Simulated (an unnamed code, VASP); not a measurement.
## LaSb2Au: VASP beside the unnamed code

File INCAR:

```
SYSTEM = LaSb2Au
  PREC = Accurate
  ENCUT = 500
  EDIFF = 1E-6
  ISMEAR = 0
  SIGMA = 0.0209
  LREAL = .FALSE.
  LASPH = .TRUE.
  NELM = 200
  ALGO = Normal
  ISIF = 2
  LWAVE = .FALSE.
  LCHARG = .FALSE.
  GGA = CA
  NBANDS = 42
  GGA_COMPAT = .FALSE.
  LMAXMIX = 6
```

Contents of KPOINTS:

```
regular mesh
0
G
  4 4 2
  0 0 0
```

File POSCAR:

```
LaSb2Au
1.0
    4.4608940000      0.0000000000      0.0000000000
    0.0000000000      4.4608940000      0.0000000000
    0.0000000000      0.0000000000     10.4905430000
Au Sb La
2 4 2
Direct
    0.7500000000      0.2500000000      0.0000000000
    0.2500000000      0.7500000000      0.0000000000
    0.2500000000      0.2500000000      0.1694000000
    0.7500000000      0.7500000000      0.8306000000
    0.7500000000      0.2500000000      0.5000000000
    0.2500000000      0.7500000000      0.5000000000
    0.2500000000      0.2500000000      0.7531500000
    0.7500000000      0.7500000000      0.2468500000
```

Input for the unnamed code:

```yaml
crystal:
  lattice:
    - [4.460894, 0.0, 0.0]
    - [0.0, 4.460894, 0.0]
    - [0.0, 0.0, 10.490543]
  atoms:
    - { symbol: Au, position: [0.75, 0.25, 0.0] }
    - { symbol: Au, position: [0.25, 0.75, 0.0] }
    - { symbol: Sb, position: [0.25, 0.25, 0.1694] }
    - { symbol: Sb, position: [0.75, 0.75, 0.8306] }
    - { symbol: La, position: [0.25, 0.25, 0.75315] }
    - { symbol: La, position: [0.75, 0.75, 0.24685] }
    - { symbol: Sb, position: [0.75, 0.25, 0.5] }
    - { symbol: Sb, position: [0.25, 0.75, 0.5] }
  symmetry: { tolerance: 0.0003 }
kpoints:
  mp_grid: { grid: [4, 4, 2], shift: [0, 0, 0] }
magnetization:
  spin_polarized: false
scf:
  occupations: { method: gaussian, width: 0.0209 }
  lower_state_search: "off"
hamiltonian:
  pseudopotentials: { kind: paw }
  xc: lda
basis:
  ecutwfc: "500 eV"
output:
  forces: true
  stress: true
  eigenvalues: true
```

Alike in both runs: task single point; functional LDA; k mesh 4 × 4 × 2; occupations gaussian, width 0.0209 eV; no spin polarisation.

|  | VASP | unnamed code |
| --- | --- | --- |
| version | VASP 6.6.1 | unnamed code |
| potentials or method | VASP PAW LDA potentials, release 64 (Au, Sb, La), cutoff 500 eV | PAW plane waves |
| valence electrons in the cell | 64 | 120 |

VASP gave:

* gap on the k mesh at the Fermi level (eV): none
* pressure (GPa): -3.9
* rms of the force components (eV/Å): 0.112

Task: What did the unnamed code give for the same quantities?

Result: gap on the k mesh at the Fermi level (eV): none; pressure (GPa): -4.0; rms of the force components (eV/Å): 0.112.

LDA's correlation is that of Perdew and Zunger in VASP and of Perdew and Wang (1992) in the unnamed code. A gap of «none» marks a metal or a gap that the smearing closes. VASP's potentials hold 64 valence electrons a cell and the unnamed code's 120, so a difference there can come from the potentials and not from the codes.

Neither program's run includes spin-orbit coupling.

How long it took:

- unnamed code: 13 s of wall time on 1 thread of an Arm Neoverse V2, started by `dft run input.yaml --threads 1 --pin off --max-ram 2560MiB --backend cpu --events-out ev --progress --plain --runs-dir out`.

Each time is that of a single run on a shared host, so it is rough. A time includes anything else that the run computed. The unnamed code was a development build.
